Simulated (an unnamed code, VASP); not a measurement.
**V3S (P4_2/nbc): VASP beside the unnamed code**

Wanted: the spread between two codes on one cell, functional and k mesh. Of the first pair: The structure shown is the start of the unnamed-code relaxation below; VASP solves that cell, so the two are compared at the walk's first step.

Method: plane waves, with VASP 6.6.1 beside it; PBEsol, in the unnamed code.

## Step 1: Set-up

The structure is tetragonal, space group P4_2/nbc (No. 133). Conventional cell: a = 9.290 Å, b = 9.290 Å, c = 4.629 Å, α = 90.00°, β = 90.00°, γ = 90.00°. V has 2 S at 2.35 Å and 1 V at 2.35 Å nearest. Nearest to V lie 4 S at 2.36 to 2.99 Å and 11 V at 2.61 to 3.04 Å. V has 4 S at 2.38 Å and 2 V at 2.61 Å nearest. Nearest to S lie 10 V at 2.35 to 2.99 Å. Farther neighbours and most contacts between anions are not listed.

## Step 2: unnamed code: relaxation, PBEsol

The unnamed code runs on its PAW soft_1 files.

The two programs are compared at the cell with which this relaxation starts, whose forces are those of its first step.

Input file input.yaml:

```yaml
crystal:
  lattice:
    - [9.2896806, 0.0, 0.0]
    - [0.0, 9.2896806, 0.0]
    - [0.0, 0.0, 4.6293938]
  atoms:
    - { symbol: V, position: [0.08960213, 0.58960213, 0.5] }
    - { symbol: V, position: [0.41039787, 0.91039787, 0.0] }
    - { symbol: V, position: [0.79691665, 0.29691665, 0.0] }
    - { symbol: V, position: [0.70308335, 0.20308335, 0.5] }
    - { symbol: V, position: [0.0, 0.85236478, 0.75] }
    - { symbol: V, position: [0.0, 0.14763522, 0.75] }
    - { symbol: V, position: [0.58960213, 0.91039787, 0.5] }
    - { symbol: V, position: [0.91039787, 0.58960213, 0.0] }
    - { symbol: V, position: [0.79691665, 0.70308335, 0.5] }
    - { symbol: V, position: [0.29691665, 0.79691665, 0.5] }
    - { symbol: V, position: [0.5, 0.35236478, 0.75] }
    - { symbol: V, position: [0.58960213, 0.08960213, 0.0] }
    - { symbol: V, position: [0.5, 0.64763522, 0.75] }
    - { symbol: V, position: [0.91039787, 0.41039787, 0.5] }
    - { symbol: V, position: [0.14763522, 0.0, 0.25] }
    - { symbol: V, position: [0.41039787, 0.08960213, 0.5] }
    - { symbol: V, position: [0.29691665, 0.20308335, 0.0] }
    - { symbol: V, position: [0.08960213, 0.41039787, 0.0] }
    - { symbol: V, position: [0.35236478, 0.5, 0.25] }
    - { symbol: V, position: [0.85236478, 0.0, 0.25] }
    - { symbol: V, position: [0.20308335, 0.70308335, 0.0] }
    - { symbol: V, position: [0.70308335, 0.79691665, 0.0] }
    - { symbol: V, position: [0.64763522, 0.5, 0.25] }
    - { symbol: V, position: [0.20308335, 0.29691665, 0.5] }
    - { symbol: S, position: [0.0, 0.20904881, 0.25] }
    - { symbol: S, position: [0.0, 0.79095119, 0.25] }
    - { symbol: S, position: [0.5, 0.70904881, 0.25] }
    - { symbol: S, position: [0.5, 0.29095119, 0.25] }
    - { symbol: S, position: [0.29095119, 0.5, 0.75] }
    - { symbol: S, position: [0.20904881, 0.0, 0.75] }
    - { symbol: S, position: [0.70904881, 0.5, 0.75] }
    - { symbol: S, position: [0.79095119, 0.0, 0.75] }
basis:
  ecutwfc: 420
  xc_grid: 2
hamiltonian:
  xc: pbesol
  pseudopotentials: { kind: paw, paw: { folder: soft_1 }, xc_functional: pbe }
kpoints:
  mp_grid: { grid: [4, 4, 8] }
scf:
  occupations: { method: fermi_dirac, width: 0.05 }
  max_iter: 150
output:
  forces: true
  stress: true
relax:
  f_tol: 0.01
  max_steps: 60
  cell: {}
checkpoint:
  write: "../pbesol.run"
  compress: false
  write_wavefunctions: false
  write_every: 100000
```

Started as:

```console
dft run input.yaml --threads 4 --pin off --max-ram 7536MiB --backend cpu --events-out ev --progress --plain --runs-dir out
```

Numbers of over 12 decimals in the logs are rounded to 6 here.

Output:

```text
Engine: dft, aarch64-unknown-linux-gnu
Pseudopotentials: kind: paw
Pseudopotential: V, paw, valence charge 13, recommended cutoff 420 eV (normal), soft_1/V.paw
Pseudopotential: S, paw, valence charge 6, recommended cutoff 420 eV (normal), soft_1/S.paw
Functional definition: PBEsol
  exchange = pbesol_x
  correlation = pbesol_c
Crystal: 32 atoms, lattice volume = 399.508 Å³
Basis set: ecut = 420 eV, 7763 PW (Γ), exchange–correlation on 128×128×64 points (8 copies of the dense FFT grid, shifted against one another)
Bands: 216, of which v1, the nominal top of the filled ones, is band 180 counted from 1 (179 counted from 0)
Symmetry: 16 space group operations
Space group: P42/nbc (ITA 133), of the structure as read, at distance tolerance 7.4e-5 Å
k-points: 30 of 128
Non-local potential: V, projectors of the file, l = 0: 3, l = 1: 2, l = 2: 3, l = 3: 1
Non-local potential: S, projectors of the file, l = 0: 2, l = 1: 2, l = 2: 1
PAW form: soft (Blöchl's): semilocal exchange-correlation on the pseudo side does not see the compensation charge
PAW frozen core: V, regenerated for the run's functional, and the local potential with it (the file was generated under x = pbe(κ = 0.804, μ = 0.219515), c = pbe(β = 0.066725))
PAW frozen core: S, regenerated for the run's functional, and the local potential with it (the file was generated under x = pbe(κ = 0.804, μ = 0.219515), c = pbe(β = 0.066725))
PAW one-centre angular grid: V, 590 points (default); XC on 64 Gauss nodes
PAW one-centre angular grid: S, 110 points (default); XC on 64 Gauss nodes
Initial density: superposition of atomic densities (chi_scale 0.1, normalization cell, long waves kept (reshape's long-wave potential 0.12 eV rms))
Initial wavefunctions: pseudopotential atomic-orbital guess
Functional: x = pbesol(κ = 0.804, μ = 0.123457), c = pbesol(β = 0.046)
SCF iter   1: F=—  HF=-76369.963643 eV  |F-HF|=—  |Δ(HF+E_count)|=         —  Δρ=1.25e-1  dr2=2.52e2  ethr=3.10e-3  ⟨swp⟩=7.4  Hψ=26417  notcnv=0
preconditioner: auto → Kerker (q_TF=auto, 2.681 Å⁻¹)  [metal: Δε(μ)=0.015 eV  Ē_g=5.236 eV  σ=0.050 eV  W_gap=0.08  n_scr=118 (ndim 8)  ℏωp=24.1 eV  f_vac=0.000  D(μ)=20.35/eV (n_scr^D=192)]
SCF iter   2: F=—  HF=-76355.056612 eV  |F-HF|=—  |Δ(HF+E_count)|=    1.49e1  Δρ=5.86e-2  dr2=6.98e1  ethr=3.10e-3  ⟨swp⟩=3.1  Hψ=11765  notcnv=0  defer=54
SCF iter   3: F=—  HF=-76347.785790 eV  |F-HF|=—  |Δ(HF+E_count)|=    7.27e0  Δρ=1.73e-2  dr2=1.79e0  ethr=3.10e-3  ⟨swp⟩=4.5  Hψ=17170  notcnv=0  defer=72
SCF iter   4: F=—  HF=-76347.436914 eV  |F-HF|=—  |Δ(HF+E_count)|=   3.49e-1  Δρ=6.19e-3  dr2=3.38e-1  ethr=4.97e-4  ⟨swp⟩=3.8  Hψ=11582  notcnv=0  defer=55
SCF iter   5: F=—  HF=-76347.390089 eV  |F-HF|=—  |Δ(HF+E_count)|=   4.68e-2  Δρ=2.57e-3  dr2=3.80e-2  ethr=9.38e-5  ⟨swp⟩=2.9  Hψ=10094  notcnv=0  defer=55
SCF iter   6: F=—  HF=-76347.383600 eV  |F-HF|=—  |Δ(HF+E_count)|=   6.49e-3  Δρ=1.16e-3  dr2=5.09e-3  ethr=1.06e-5  ⟨swp⟩=3.9  Hψ=14951  notcnv=0  defer=55
SCF iter   7: F=—  HF=-76347.382134 eV  |F-HF|=—  |Δ(HF+E_count)|=   1.47e-3  Δρ=2.55e-4  dr2=5.15e-4  ethr=1.42e-6  ⟨swp⟩=2.2  Hψ=10412  notcnv=0  defer=55
SCF iter   8: F=—  HF=-76347.382089 eV  |F-HF|=—  |Δ(HF+E_count)|=   4.49e-5  Δρ=9.55e-5  dr2=5.98e-5  ethr=1.43e-7  ⟨swp⟩=2.0  Hψ=8376  notcnv=0  defer=55
SCF iter   9: F=—  HF=-76347.383339 eV  |F-HF|=—  |Δ(HF+E_count)|=   1.25e-3  Δρ=2.03e-5  dr2=1.64e-6  ethr=1.66e-8  ⟨swp⟩=2.0  Hψ=8557  notcnv=0  defer=55
SCF iter  10: F=—  HF=-76347.383338 eV  |F-HF|=—  |Δ(HF+E_count)|=   5.18e-7  Δρ=4.78e-6  dr2=1.19e-7  ethr=4.55e-10  ⟨swp⟩=2.6  Hψ=9723  notcnv=0  defer=55
SCF iter  11: F=-76347.383338 eV  HF=-76347.383338 eV  |F-HF|=8.19e-9  |Δ(HF+E_count)|=   3.35e-8  Δρ=1.18e-6  dr2=1.06e-8  ethr=2.78e-11  ⟨swp⟩=4.7  Hψ=19127  notcnv=0
SCF 1 converged in 11 iterations: F = -76347.383338 eV  dr2 = 1.06e-8
  greatest PAW one-centre occupation: 1.000 electrons in one spin orbital (limit 2), on the V atom at site 17 (counted from 0), in its partial waves of l = 0
relax step   1: F+E_penalty+E_count = -76347.38333827 eV  Δ(F+E_penalty+E_count) = +0.000e0 eV  max|allowed force component| = 1.251e-1 eV/Å  Δτ_max = 0.0000 Å  P = -5.500 GPa  Ω = 399.508 Å³  (11 SCF iters, dr2 threshold 1.00e-7 eV, accepted)
[...]
relax step   5: F+E_penalty+E_count = -76347.58184245 eV  Δ(F+E_penalty+E_count) = -5.063e-5 eV  max|allowed force component| = 1.753e-3 eV/Å  Δτ_max = 0.0011 Å  P = -0.001 GPa  Ω = 389.255 Å³  energy of the carried Pulay correction = +1.282e-2 eV  (6 SCF iters, dr2 threshold 1.33e-8 eV, accepted)
[...]
relax step   6: F+E_penalty+E_count = -76347.56943645 eV  Δ(F+E_penalty+E_count) = +1.241e-2 eV  max|allowed force component| = 1.763e-3 eV/Å  Δτ_max = 0.0000 Å  P = -0.009 GPa  Ω = 389.255 Å³  stress off target by 1.18e-2 GPa  SCF on the basis re-selected at this cell (its energy is not comparable with the rows above)  (6 SCF iters)
basis re-selected at this cell: Δ(F+E_penalty+E_count) = +1.241e-2 eV, ΔP = -0.008 GPa vs the last step (what re-selecting the basis moved, of the pressure what is left beyond the Pulay correction that the steps carried, after the strain that the cell walked since its last selection, with what the two solves' SCF thresholds leave and, on support functions, any second-order correction that the steps lacked; it is no m [...]
SCF converged after 6 iterations
Free energy (F): -76347.569436 eV
Harris-Foulkes:  -76347.569436 eV  (|F-HF|=0.00e0)
Internal energy: -76347.389602 eV  (E = F + TS)
E sigma→0 (E₀):  -76347.479519 eV
Entropy (-TS):   -0.179835 eV (-5.620 meV/atom)
Fermi energy:    18.006435 eV
--- Per-component energies (eV) ---
  E_band       = -2787.035257
  E_kinetic    = 8048.925420
  E_local      = -24216.679421  (includes V_loc(G=0)·N_el)
  E_nonlocal   = 2285.185584
  E_hartree    = 10250.863960
  E_xc         = -3489.571670
  E_vxc        = -4202.670436  (∫ρ·V_xc dr)
  E_paw        = -31138.953436  (= ΣΔE_a)
  E_vpaw       = -5203.548129  (= ΣTr[D̂ρ^β])
  E_aug_tail   = 0.024201  (compensation charges beyond the density's cutoff)
  E_ewald      = -38091.272139
  E_core_change = 4.087899  (= ΣΔE_core)
  E_smearing   = -0.179835  (= −TS)
  E_closure    = 0.000000  (closes the sum)
  Σ components = -76347.569436   (vs F -76347.569436, Δ=0.00e0)
--- Forces (eV/Å), atoms counted from 1 ---
  atom   1  V     -0.00090812    -0.00090812     0.00000000
  atom   2  V      0.00090812     0.00090812     0.00000000
  atom   3  V     -0.00007436    -0.00007436     0.00000000
  atom   4  V      0.00007436     0.00007436     0.00000000
  atom   5  V     -0.00000000    -0.00000012     0.00000000
  atom   6  V      0.00000000     0.00000012    -0.00000000
  atom   7  V     -0.00090812     0.00090812     0.00000000
  atom   8  V      0.00090812    -0.00090812    -0.00000000
  atom   9  V     -0.00007436     0.00007436     0.00000000
  atom  10  V     -0.00007436    -0.00007436    -0.00000000
  atom  11  V     -0.00000000    -0.00000012    -0.00000000
  atom  12  V     -0.00090812    -0.00090812    -0.00000000
  atom  13  V      0.00000000     0.00000012    -0.00000000
  atom  14  V      0.00090812     0.00090812    -0.00000000
  atom  15  V      0.00000012    -0.00000000    -0.00000000
  atom  16  V      0.00090812    -0.00090812    -0.00000000
  atom  17  V     -0.00007436     0.00007436    -0.00000000
  atom  18  V     -0.00090812     0.00090812     0.00000000
  atom  19  V     -0.00000012     0.00000000     0.00000000
  atom  20  V     -0.00000012     0.00000000    -0.00000000
  atom  21  V      0.00007436     0.00007436    -0.00000000
  atom  22  V      0.00007436    -0.00007436    -0.00000000
  atom  23  V      0.00000012    -0.00000000     0.00000000
  atom  24  V      0.00007436    -0.00007436     0.00000000
  atom  25  S     -0.00000000    -0.00176307     0.00000000
  atom  26  S      0.00000000     0.00176307     0.00000000
  atom  27  S     -0.00000000    -0.00176307     0.00000000
  atom  28  S      0.00000000     0.00176307     0.00000000
  atom  29  S      0.00176307    -0.00000000     0.00000000
  atom  30  S     -0.00176307     0.00000000     0.00000000
  atom  31  S     -0.00176307     0.00000000     0.00000000
  atom  32  S      0.00176307    -0.00000000     0.00000000
  max |Σ_I F_I| component: 5.75e-18 eV/Å
--- Stress (GPa, compression-positive) ---
       -0.011840       0.000000       0.000000
        0.000000      -0.011840       0.000000
        0.000000       0.000000      -0.004307
  P = ⅓ Tr σ = -0.0093 GPa (-0.093 kbar)
--- Relaxed structure (5 steps of the walk, 5 accepted, 1 SCFs on fresh bases) ---
  F+E_penalty+E_count = -76347.56943645 eV   max|allowed force component| = 1.763e-3 eV/Å   (the final SCF, on the basis selected at the relaxed cell)
  cell:  # Å, volume = 389.2550 Å³
    - [9.206352, 0, 0.0]
    - [0, 9.206352, 0.0]
    - [0.0, 0.0, 4.592604]
  atoms:
    - { symbol: V, position: [0.089602, 0.589602, 0.500000] }
    - { symbol: V, position: [0.410398, 0.910398, 0] }
    - { symbol: V, position: [0.796502, 0.296502, 0] }
    - { symbol: V, position: [0.703498, 0.203498, 0.500000] }
    - { symbol: V, position: [0, 0.853468, 0.75] }
    - { symbol: V, position: [0, 0.146532, 0.75] }
    - { symbol: V, position: [0.589602, 0.910398, 0.500000] }
    - { symbol: V, position: [0.910398, 0.589602, 0] }
    - { symbol: V, position: [0.796502, 0.703498, 0.500000] }
    - { symbol: V, position: [0.296502, 0.796502, 0.500000] }
    - { symbol: V, position: [0.5, 0.353468, 0.75] }
    - { symbol: V, position: [0.589602, 0.089602, 0] }
    - { symbol: V, position: [0.5, 0.646532, 0.75] }
    - { symbol: V, position: [0.910398, 0.410398, 0.500000] }
    - { symbol: V, position: [0.146532, 0, 0.250000] }
    - { symbol: V, position: [0.410398, 0.089602, 0.500000] }
    - { symbol: V, position: [0.296502, 0.203498, 0] }
    - { symbol: V, position: [0.089602, 0.410398, 0] }
    - { symbol: V, position: [0.353468, 0.5, 0.250000] }
    - { symbol: V, position: [0.853468, 0, 0.250000] }
    - { symbol: V, position: [0.203498, 0.703498, 0] }
    - { symbol: V, position: [0.703498, 0.796502, 0] }
    - { symbol: V, position: [0.646532, 0.5, 0.250000] }
    - { symbol: V, position: [0.203498, 0.296502, 0.500000] }
    - { symbol: S, position: [0, 0.209448, 0.250000] }
    - { symbol: S, position: [0, 0.790552, 0.250000] }
    - { symbol: S, position: [0.5, 0.709448, 0.250000] }
    - { symbol: S, position: [0.5, 0.290552, 0.250000] }
    - { symbol: S, position: [0.290552, 0.5, 0.75] }
    - { symbol: S, position: [0.209448, 0, 0.75] }
    - { symbol: S, position: [0.709448, 0.5, 0.75] }
    - { symbol: S, position: [0.790552, 0, 0.75] }
```

The job ended after 9 min (4 threads of Arm Neoverse N1, shared host; peak memory 3.1 GiB).

In the SCF lines HF is the Harris–Foulkes energy and dr2 the Hartree energy of the density residual, in eV; the loop may stop once dr2 is under the threshold and the program's other checks hold. Hψ counts applications of the Hamiltonian.

## Step 3: VASP: single point, PBEsol, start cell, pair 1

The same cell, functional, mesh and smearing now go to VASP, with its own data sets.

Lines of VASP's logs that name or quote its potential files are left out.

Input file INCAR:

```
SYSTEM = V3S
PREC = Accurate
ENCUT = 400
EDIFF = 1E-06
NELM = 120
ISMEAR = -1
SIGMA = 0.05
LREAL = Auto
ALGO = Normal
GGA = PS
NBANDS = 208
LASPH = .TRUE.
LORBIT = 11
LWAVE = .FALSE.
LCHARG = .FALSE.
ISIF = 2
GGA_COMPAT = .FALSE.
KPAR = 4
```

Input file POSCAR:

```
V3S
1.0
    9.2896810000      0.0000000000      0.0000000000
    0.0000000000      9.2896810000      0.0000000000
    0.0000000000      0.0000000000      4.6293940000
V S
24 8
Direct
    0.0896021887      0.5896021349      0.5000000000
    0.4103979189      0.9103978651      0.0000000000
    0.7969167079      0.2969166541      0.0000000000
    0.7030833997      0.2030833459      0.5000000000
    0.0000000538      0.8523647906      0.7500000000
    0.0000000538      0.1476352094      0.7500000000
    0.5896021887      0.9103978651      0.5000000000
    0.9103979189      0.5896021349      0.0000000000
    0.7969167079      0.7030833459      0.5000000000
    0.2969167079      0.7969166541      0.5000000000
    0.5000000538      0.3523647906      0.7500000000
    0.5896021887      0.0896021349      0.0000000000
    0.5000000538      0.6476352094      0.7500000000
    0.9103979189      0.4103978651      0.5000000000
    0.1476352632      0.0000000000      0.2500000000
    0.4103979189      0.0896021349      0.5000000000
    0.2969167079      0.2030833459      0.0000000000
    0.0896021887      0.4103978651      0.0000000000
    0.3523648444      0.5000000000      0.2500000000
    0.8523648444      0.0000000000      0.2500000000
    0.2030833997      0.7030833459      0.0000000000
    0.7030833997      0.7969166541      0.0000000000
    0.6476352632      0.5000000000      0.2500000000
    0.2030833997      0.2969166541      0.5000000000
    0.0000000538      0.2090488091      0.2500000000
    0.0000000538      0.7909511909      0.2500000000
    0.5000000538      0.7090488091      0.2500000000
    0.5000000538      0.2909511909      0.2500000000
    0.2909512447      0.5000000000      0.7500000000
    0.2090488629      0.0000000000      0.7500000000
    0.7090488629      0.5000000000      0.7500000000
    0.7909512447      0.0000000000      0.7500000000
```

Input file KPOINTS:

```
Automatic mesh
0
Gamma
4 4 8
0 0 0
```

The projector-augmented-wave data sets are V_sv and S (PBE family, release 64).

Started as:

```console
mpirun -np 4 vasp_std
```

Output:

```text
[banner, memory and clock lines left out]
running    4 mpi-ranks, on    1 nodes
[...]
|                                                                             |
|               ----> ADVICE to this user running VASP <----                  |
|                                                                             |
|     You enforced a specific xc type in the INCAR file but a different       |
|     [... a line on the potential file left out ...]
|     I HOPE YOU KNOW WHAT YOU ARE DOING!                                     |
|                                                                             |

 LDA part: xc-table for (Slater+PW92), standard interpolation
 POSCAR, INCAR and KPOINTS ok, starting setup
[...]
entering main loop
       N       E                     dE             d eps       ncg     rms          rms(c)
DAV:   1     0.542313664779E+04    0.54231E+04   -0.17975E+05 12760   0.166E+03
DAV:   2     0.161401066839E+03   -0.52617E+04   -0.51618E+04 12624   0.612E+02
DAV:   3    -0.301263706130E+03   -0.46266E+03   -0.44999E+03 16640   0.179E+02
DAV:   4    -0.324397187674E+03   -0.23133E+02   -0.22763E+02 15400   0.350E+01
[...]
DAV:  17    -0.287211522874E+03    0.69790E-05   -0.77827E-05 15936   0.306E-02    0.160E-02
DAV:  18    -0.287211519096E+03    0.37777E-05   -0.12268E-05 13840   0.142E-02    0.781E-03
DAV:  19    -0.287211518322E+03    0.77378E-06   -0.10392E-06  8320   0.477E-03
   1 F= -.28721152E+03 E0= -.28711874E+03  d E =-.185563E+00
```

Hardware: 4 MPI ranks of Intel Xeon Platinum 8375C at 2.90GHz (Ice Lake), shared host.

Parts of OUTCAR (step 3):

```text
  Total      -16.0514341    -16.0514341    -15.5567413      0.0000000      0.0000000      0.0000000
  in kB      -64.3722482    -64.3722482    -62.3883451      0.0000000      0.0000000      0.0000000
  external PRESSURE =     -63.7109472 kB  Pullay stress =       0.0000000 kB

 POSITION                                       TOTAL-FORCE (eV/Angst)
 -----------------------------------------------------------------------------------
      0.83238      5.47722      2.31470         0.014745      0.014745     -0.000000
      3.81247      8.45731      0.00000        -0.014745     -0.014745      0.000000
      7.40310      2.75826      0.00000         0.035726      0.035726      0.000000
      6.53142      1.88658      2.31470        -0.035726     -0.035726      0.000000
      0.00000      7.91820      3.47205         0.000000      0.115597      0.000000
      0.00000      1.37148      3.47205         0.000000     -0.115597      0.000000
      5.47722      8.45731      2.31470         0.014745     -0.014745     -0.000000
      8.45731      5.47722      0.00000        -0.014745      0.014745     -0.000000
      7.40310      6.53142      2.31470         0.035726     -0.035726     -0.000000
      2.75826      7.40310      2.31470         0.035726      0.035726      0.000000
      4.64484      3.27336      3.47205         0.000000      0.115597     -0.000000
      5.47722      0.83238      0.00000         0.014745      0.014745      0.000000
      4.64484      6.01632      3.47205         0.000000     -0.115597      0.000000
      8.45731      3.81247      2.31470        -0.014745     -0.014745      0.000000
[...]
-----------------------------------------------------------------------------------
    total drift:                               -0.008606     -0.003937     -0.000553

  FREE ENERGIE OF THE ION-ELECTRON SYSTEM (eV)
  ---------------------------------------------------
  free  energy   TOTEN  =      -287.2115183224 eV

  energy  without entropy=     -287.0259556757  energy(sigma->0) =     -287.11873700

[... 3 further parts left out ...]
[key lines of the parts left out:]
E-fermi :  11.4547
```

This run has no spin polarisation, so a moment on V, if there is one, isn't seen.

## Step 4: Side by side

Known differences besides the potentials themselves: the cutoff is 420 eV in the unnamed code and 400 eV in VASP (PREC = Accurate, projectors in real space); the unnamed code makes its cores anew for this functional, VASP keeps those of its PBE data sets. Total energies have different zeros and are not compared.

Forces on 10 of the 32 atoms, those with the largest forces and the largest differences (eV/Å; atoms numbered as in POSCAR):

```tsv
atom	unnamed code x, y, z	VASP x, y, z
V1	0.022, 0.022, 0.000	0.015, 0.015, 0.000
V2	-0.022, -0.022, 0.000	-0.015, -0.015, 0.000
V5	0.000, 0.125, 0.000	0.000, 0.116, 0.000
V6	0.000, -0.125, 0.000	0.000, -0.116, 0.000
V7	0.022, -0.022, 0.000	0.015, -0.015, 0.000
V11	0.000, 0.125, 0.000	0.000, 0.116, 0.000
V13	0.000, -0.125, 0.000	0.000, -0.116, 0.000
V15	-0.125, 0.000, 0.000	-0.116, 0.000, 0.000
V19	0.125, 0.000, 0.000	0.116, 0.000, 0.000
V23	-0.125, 0.000, 0.000	-0.116, 0.000, 0.000
```

The forces differ by 4.0 meV/Å r.m.s., which is 9.7 % of the r.m.s. force of 0.042 eV/Å (both taken over all components).

## Step 5: unnamed code: relaxation, PBEsol

This run makes the geometry at which the two programs are then compared. The cell compared in this pair holds 389.25 Å³, against 399.51 Å³ for the pair before.

The structure compared here is the end of the unnamed-code relaxation.

This is the run of step 2 again, met here at its other cell.

[end of part 1 of 2]

[Lines on the potential files, build, host, timing and source positions are cut from VASP's logs without a mark.]

[Logs are printed without paths, hosts, clocks, repeated set-up lines and the standing remarks that a program may print on its own settings, such as how far it seeks lower states.]

[Hosts, paths, dates, database ids (printed as entryN), source tags and the programs' standing remarks are cut or masked in the printed files.]

[VASP runs that did not converge can be left out without a line of their own.]
